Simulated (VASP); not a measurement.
# MnSe (R3m) in VASP: electric field gradients with LDA

Aim: the electric field gradients of MnSe with LDA.

Program: VASP 6.6.1. These are calculated values, not measurements. Logs are shortened: lines on timing, memory, paths and dates and some standing lists are left out, and cuts for length are marked.

## 1. The cell of the first run

It takes space group R3m (No. 160, trigonal). Conventional cell: a = 4.166 Å, b = 4.166 Å, c = 10.358 Å, α = 90.00°, β = 90.00°, γ = 120.00°. Within 3.4 Å of Mn (site symmetry 3m) lie 4 Se at 2.56 to 2.59 Å. Se (site symmetry 3m) has 4 Mn at 2.56 to 2.59 Å within 3.4 Å.

## 2. Electric field gradients, LDA, collinear spin, ferromagnetic start (equal xy, yz and zx shear strains of +1 %)

Contents of INCAR:

```
SYSTEM = MnSe
ALGO     = Normal         ! electronic algorithm
EDIFF    = 1E-8           ! SCF threshold, eV
ENCUT    = 520            ! plane-wave cutoff, eV
ISIF     = 2              ! what is computed and relaxed
ISMEAR   = -1             ! smearing method
ISPIN    = 2              ! spin polarisation
LASPH    = .True.         ! aspherical terms in the spheres
LCHARG   = .False.        ! write CHGCAR
LEFG     = .True.       
LMAXMIX  = 4              ! l up to which the mixer works
LORBIT   = 11             ! projections on sites
LREAL    = .False.        ! projectors in reciprocal space
LWAVE    = .False.        ! write WAVECAR
MAGMOM   = 4 0            ! initial moments
NBANDS   = 20             ! bands
NELM     = 150            ! most SCF steps
PREC     = Accurate       ! precision mode
SIGMA    = 0.08           ! smearing width, eV
```

Contents of KPOINTS:

```
k-points
0
Gamma
  10 10 10
  0 0 0
```

Contents of POSCAR:

```
MnSe
1.0
    0.0296053965      2.9753423515      2.9753423515
    2.9753423515      0.0296053965      2.9753423515
    2.9753423515      2.9753423515      0.0296053965
Mn Se
1 1
Direct
    0.0000000000      0.0000000000      0.0000000000
    0.7500000000      0.7500000000      0.7500000000
```

Potentials or basis: VASP PAW LDA potentials, release 64 (Mn_pv, Se).

Launch:

```sh
$ cat potpaw_LDA.64/Mn_pv/POTCAR potpaw_LDA.64/Se/POTCAR > POTCAR
$ mpirun -np 1 vasp_std > vasp.out
```

OUTCAR:

```text
SYSTEM = MnSe
   EDIFF = 1E-8
   ENCUT = 520
   ISIF = 2
   ISMEAR = -1
   ISPIN = 2
   LASPH = .True.
   LORBIT = 11
   LREAL = .False.
   NELM = 150
   PREC = Accurate

 ion  position               nearest neighbor table
   1  0.000  0.000  0.000-   2 2.56   2 2.56   2 2.56   2 2.59
   2  0.750  0.750  0.750-   1 2.56   1 2.56   1 2.56   1 2.59

  LATTYP: Found a trigonal (rhomboedric) cell.
 ALAT       =     4.2078736550
 COS(alpha) =     0.5099250056

  Lattice vectors:

 A1 = (   0.0296053965,   2.9753423515,   2.9753423515)
 A2 = (   2.9753423515,   0.0296053965,   2.9753423515)
 A3 = (   2.9753423515,   2.9753423515,   0.0296053965)

Analysis of symmetry for initial positions (statically):
=====================================================================
 Subroutine PRICEL returns:
 Original cell was already a primitive cell.

 Routine SETGRP: Setting up the symmetry group for a
 trigonal (rhombohedral) supercell.

 Subroutine GETGRP returns: Found  6 space group operations
 (whereof  6 operations were pure point group operations)
 out of a pool of 12 trial point group operations.

The static configuration has the point symmetry C_3v.

Analysis of symmetry for dynamics (positions and initial velocities):
=====================================================================
 Subroutine PRICEL returns:
 Original cell was already a primitive cell.

 Routine SETGRP: Setting up the symmetry group for a
 trigonal (rhombohedral) supercell.

 Subroutine GETGRP returns: Found  6 space group operations
 (whereof  6 operations were pure point group operations)
 out of a pool of 12 trial point group operations.

The dynamic configuration has the point symmetry C_3v.

Analysis of structural, dynamic, and magnetic symmetry:
=====================================================================
 Subroutine PRICEL returns:
 Original cell was already a primitive cell.

 Routine SETGRP: Setting up the symmetry group for a
 trigonal (rhombohedral) supercell.

 Subroutine GETGRP returns: Found  6 space group operations
 (whereof  6 operations were pure point group operations)
 out of a pool of 12 trial point group operations.

The overall configuration has the point symmetry C_3v.

 Subroutine INISYM returns: Found  6 space group operations
 (whereof  6 operations are pure point group operations),
 and found     1 'primitive' translations

----------------------------------------------------------------------------------------

                                     Primitive cell

  volume of cell :      51.8932

  direct lattice vectors                    reciprocal lattice vectors
     0.029605396  2.975342352  2.975342352    -0.170577093  0.168896531  0.168896531
     2.975342352  0.029605396  2.975342352     0.168896531 -0.170577093  0.168896531
     2.975342352  2.975342352  0.029605396     0.168896531  0.168896531 -0.170577093

  length of vectors
     4.207873655  4.207873655  4.207873655     0.293510853  0.293510853  0.293510853

  position of ions in fractional coordinates (direct lattice)
     0.000000000  0.000000000  0.000000000
     0.750000000  0.750000000  0.750000000

  ion indices of the primitive-cell ions
   primitive index   ion index
                 1           1
                 2           2

----------------------------------------------------------------------------------------

 KPOINTS: k-points

Automatic generation of k-mesh.
 Grid dimensions read from file:
 generate k-points for:   10   10   10

 Generating k-lattice:

  Cartesian coordinates                     Fractional coordinates (reciprocal lattice)
[... 58 lines left out ...]
   ENCUT  =  520.0 eV  38.22 Ry    6.18 a.u.   7.82  7.82  7.82*2*pi/ulx,y,z
   NELM   =    150;   NELMIN=  2; NELMDL= -5     # of ELM steps
   EDIFF  = 0.1E-07   stopping-criterion for ELM
   LREAL  =      F    real-space projection
   EDIFFG = 0.1E-06   stopping-criterion for IOM
   NSW    =      0    number of steps for IOM
   IBRION =     -1    ionic relax: 0-MD 1-quasi-New 2-CG
   NFREE  =      0    steps in history (QN), initial steepest desc. (CG)
   ISIF   =      2    stress and relaxation
   ISYM   =      2    0-nonsym 1-usesym 2-fastsym
   POTIM  = 0.5000    time-step for ionic-motion
   TEBEG  =    0.0;   TEEND  =   0.0 temperature during run
   PSTRESS=    0.0 pullay stress
   NELECT =      19.0000    total number of electrons
   NUPDOWN=      -1.0000    fix difference up-down
   EMIN   =  10.00;   EMAX   =-10.00  energy-range for DOS
   EFERMI =   0.00;   METHOD = LEGACY
   ISMEAR =    -1;   SIGMA  =   0.08  broadening in eV -4-tet -1-fermi 0-gaus
   EFERMI_NEDOS =   21; number of points for ismear=-14 and -15
   IALGO  =     38    algorithm
   IMIX   =      4    mixing-type and parameters
     AMIX     =   0.40;   BMIX     =  1.00
     AMIX_MAG =   1.60;   BMIX_MAG =  1.00
  volume/ion in A,a.u.               =      25.95       175.10
  Fermi-wavevector in a.u.,A,eV,Ry     =   1.171177  2.213204 18.662516  1.371656
  Thomas-Fermi vector in A             =   2.307625
   LORBIT       =     11    0 simple, 1 ext, 2 COOP (PROOUT), +10 PAW based schemes
   GGA     = CA    functional components
   LHFCALC =     F    Hartree Fock is set to
   AEXX    =    0.0000 exact exchange contribution
   IVDW    =     0    specifies the selected vdW correction
   LEPSILON=     F    determine dielectric tensor
   LRPA    =     F    only Hartree local field effects (RPA)
 spin polarized calculation
  energy-cutoff  :      520.00
  volume of cell :       51.89
 maximum number of plane-waves:      1417
   NGX = 15   NGY = 15   NGZ = 15

 number of electron      18.9999994 magnetization       4.8275349

 Free energy of the ion-electron system (eV)
  ---------------------------------------------------
  ext. energy  EPLUGINS =         0.00000000
  ---------------------------------------------------
  free energy    TOTEN  =       -13.89515000 eV

  energy without entropy =      -13.87155473  energy(sigma->0) =      -13.88335236

 E-fermi :   3.0765     XC(G=0):  -9.2795

 val. band max:        3.0342487766   @ k =   0.2000   0.1000   0.0000
 cond. band min:       3.0894789796   @ k =  -0.3000   0.5000   0.2000
 fundamental gap:      0.0552302030
 Fermi energy:         3.0764975685

 spin component 1

 k-point     1 :       0.0000    0.0000    0.0000
  band No.  band energies     occupation
      1     -46.9847      1.00000
      2     -46.9797      1.00000
      3     -46.9797      1.00000
      4     -10.5145      1.00000
      5      -1.1707      1.00000
      6      -1.1687      1.00000
[... 541 lines left out ...]
     19      16.6026      0.00000
     20      17.4496      0.00000

 [... further k-points ...]

 spin component 2

 k-point     1 :       0.0000    0.0000    0.0000
  band No.  band energies     occupation
      1     -42.8526      1.00000
      2     -42.8526      1.00000
      3     -42.8514      1.00000
      4     -10.2647      1.00000
      5       0.3763      1.00000
      6       0.3915      1.00000
[... 541 lines left out ...]
     19      17.3600      0.00000
     20      18.0686      0.00000

 [... further k-points ...]

------------------------ aborting loop because EDIFF is reached ----------------------------------------

  FORCE on cell =-STRESS in cart. coord.  units (eV):
  Direction    XX          YY          ZZ          XY          YZ          ZX
  --------------------------------------------------------------------------------------
  -------------------------------------------------------------------------------------
  Total       -1.6967223     -1.6967223     -1.6967223     -0.1077397     -0.1077397     -0.1077397
  in kB      -52.3855101    -52.3855101    -52.3855101     -3.3264124     -3.3264124     -3.3264124
  external PRESSURE =     -52.3855101 kB  Pullay stress =       0.0000000 kB

 VOLUME and BASIS-vectors are now :
 -----------------------------------------------------------------------------
  energy-cutoff  :      520.00
  volume of cell :       51.89
      direct lattice vectors                 reciprocal lattice vectors
     0.029605396  2.975342352  2.975342352    -0.170577093  0.168896531  0.168896531
     2.975342352  0.029605396  2.975342352     0.168896531 -0.170577093  0.168896531
     2.975342352  2.975342352  0.029605396     0.168896531  0.168896531 -0.170577093

 POSITION                                       TOTAL-FORCE (eV/Angst)
 -----------------------------------------------------------------------------------
      0.00000      0.00000      0.00000        -0.038607     -0.038607     -0.038607
      4.48522      4.48522      4.48522         0.038607      0.038607      0.038607
 -----------------------------------------------------------------------------------
    total drift:                                0.000020      0.000020      0.000020

  FREE ENERGIE OF THE ION-ELECTRON SYSTEM (eV)
  ---------------------------------------------------
  free  energy   TOTEN  =       -13.8951500018 eV

  energy  without entropy=      -13.8715547264  energy(sigma->0) =      -13.88335236

 Electric field gradients (V/A^2)
---------------------------------------------------------------------
 ion       V_xx      V_yy      V_zz      V_xy      V_xz      V_yz
---------------------------------------------------------------------
   1      -0.000    -0.000     0.000     1.904     1.904     1.904
   2       0.000     0.000     0.000     2.002     2.002     2.002
---------------------------------------------------------------------

 Electric field gradients after diagonalization (V/A^2)
 (convention: |V_zz| > |V_xx| > |V_yy|)
----------------------------------------------------------------------
 ion       V_xx      V_yy      V_zz     asymmetry (V_yy - V_xx)/ V_zz
----------------------------------------------------------------------
   1      -1.904    -1.904     3.809       0.000
   2      -2.002    -2.002     4.003       0.000
----------------------------------------------------------------------

           NMR quadrupolar parameters

 Cq : quadrupolar parameter    Cq=e*Q*V_zz/h
 eta: asymmetry parameters     (V_yy - V_xx)/ V_zz
 Q  : nuclear electric quadrupole moment in mb (millibarn)
----------------------------------------------------------------------
 ion       Cq(MHz)       eta       Q (mb)
----------------------------------------------------------------------
   1       0.009       0.000       1.000
   2       0.010       0.000       1.000
----------------------------------------------------------------------

 total charge

# of ion       s       p       d       tot
------------------------------------------
    1        0.265   6.185   4.917  11.367
    2        1.441   2.408   0.028   3.877
--------------------------------------------------
tot          1.706   8.592   4.945  15.244

 magnetization (x)

# of ion       s       p       d       tot
------------------------------------------
    1        0.047   0.055   4.136   4.238
    2        0.010   0.065   0.018   0.093
--------------------------------------------------
tot          0.058   0.120   4.154   4.331
```

It took 2.7 min on 1 thread of Intel Xeon Platinum 8488C (Sapphire Rapids), shared host; peak memory 0.3 GiB.

What came out:

```yaml
Free_energy: -13.8952 eV
Pressure: -5.2 GPa
Largest_force: 0.067 eV/Å
Net_moment: 4.83 μB per cell
Site_moments: Mn +4.24; Se +0.09 μB
Largest_electric_field_gradient_by_atom: Mn +3.8; Se +4.0 V/Å²
Valence_electrons_inside_the_program's_atomic_spheres: Mn 11.37; Se 3.88
```

Forces on the atoms (eV/Å):
```
Mn  -0.039 -0.039 -0.039
Se   0.039  0.039  0.039
```

Stress tensor (GPa, compression positive):
```
-5.24 -0.33 -0.33
-0.33 -5.24 -0.33
-0.33 -0.33 -5.24
```

Electric field gradients, principal values (V/Å²):
| atom | least | middle | greatest (by size) |
| --- | --- | --- | --- |
| 1 Mn | -1.904 | -1.904 | 3.809 |
| 2 Se | -2.002 | -2.002 | 4.003 |

Caveat: the cell differs from its parent crystal (equal xy, yz and zx shear strains of +1 %); the cell stands under tension; without QUAD_EFG the Cq values of the log hold for a quadrupole moment of 1 mb, not for the nuclei; a cell with one magnetic atom can't hold antiferromagnetic order, which such compounds often take; semilocal functionals often make such compounds metallic where correlation or magnetic order opens a gap, which also shifts bond lengths.
